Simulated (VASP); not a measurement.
# CrO2: pressure against volume, fitted and tested on a withheld row

System: CrO2, 2 Cr and 4 O in the cell, space group P4_2/mnm. From the study “CrO2: structure and properties in VASP”.

Method: PBEsol, DFT+U (Cr d 4 eV), spin-polarised from a ferromagnetic start; plane waves and PAW (Cr_pv, O) (VASP 6.6.1). Settings shared by all rows: PAW datasets (Cr_pv, O), PAW release PBE 64, 5×5×7 k-mesh, ENCUT 520 eV, ISMEAR 0, SIGMA 0.05 eV, starting moments 2.41 2.41 -0.205 -0.205 -0.205 -0.205 μB. The run is spin-polarised, with a total moment of 4.00 μB a cell. The k-sampling is coarse for a metal, so the Fermi level, moments, pressures and the shape of the cell carry errors. Only a few collinear orders were tried, on the cell as listed. No search among competing phases was made, and a listed structure need not be the one stable at ambient conditions. All values are for a static lattice at zero temperature.

Each row is one run; the cell is scaled evenly and the fractional positions agree within 0.0002.

The table, with one value held back:

| volume (Å³/atom) | pressure (GPa) |
| --- | --- |
| 9.0413 | 16.33 |
| 9.2337 | ? |
| 9.426 | 4.92 |
| 9.6184 | 0.06 |
| 9.8108 | -4.20 |
| 10.003 | -8.10 |
| 10.196 | -11.53 |

**Question.** What pressure should the row at volume = 9.2337 Å³/atom hold? Fit a suitable law to the other rows.

**Law.** The bulk modulus is B = −dP/d ln V, and it changes with volume, so the pressure is fitted as a parabola in u = ln(V/9.6184). In symbols, P = c0 + c1 u + c2 u², with pressure in GPa.

**Fit.** Least squares on 6 rows gives c0 = 0.088033, c1 = -229.67 and c2 = 527.59.

| volume (Å³/atom) | u | computed | fit | computed − fit |
| --- | --- | --- | --- | --- |
| 9.0413 | -0.061875 | 16.33 | 16.319 | 0.011 |
| 9.426 | -0.020206 | 4.92 | 4.944 | -0.024 |
| 9.6184 | 0 | 0.06 | 0.088 | -0.028 |
| 9.8108 | 0.019806 | -4.20 | -4.254 | 0.054 |
| 10.003 | 0.039207 | -8.10 | -8.106 | 0.006 |
| 10.196 | 0.058318 | -11.53 | -11.511 | -0.019 |

At V = 9.6184, where u = 0, the slope gives B = −dP/d ln V = 230 GPa. The fit crosses zero pressure at u = 3.8e-4, V = 9.622 Å³/atom.

Shape and fractional positions are held, so this modulus can lie above that of a cell free to relax.

**Prediction.** At volume = 9.2337 Å³/atom, u = -0.040818, so the law predicts 10.342 GPa. The computed value is 10.31 GPa, 0.032 below the prediction (0.3 % of it). The row lies between fitted rows, so this is an interpolation. The miss is about equal to the rms residual of the fit, 0.028.

Measured cost of this study's runs, whether or not they are used above (VASP, SCF, PBEsol+U, spin-polarised, CrO2, 6 atoms, k-mesh 5×5×7, cutoff 520 eV): 7 runs, 9.2 to 13 s each, on 8 MPI ranks of AMD EPYC 9R45 (Zen 5), shared host.

[Hosts, paths, dates, database ids (printed as entryN), source tags and the programs' standing remarks are cut or masked in the printed files.]

[A measured line is paired with the nearest computed mode of its activity, which favours agreement.]

[In band tables of VASP the shares of atoms and orbitals are scaled to a sum of 1 inside the atoms' spheres.]
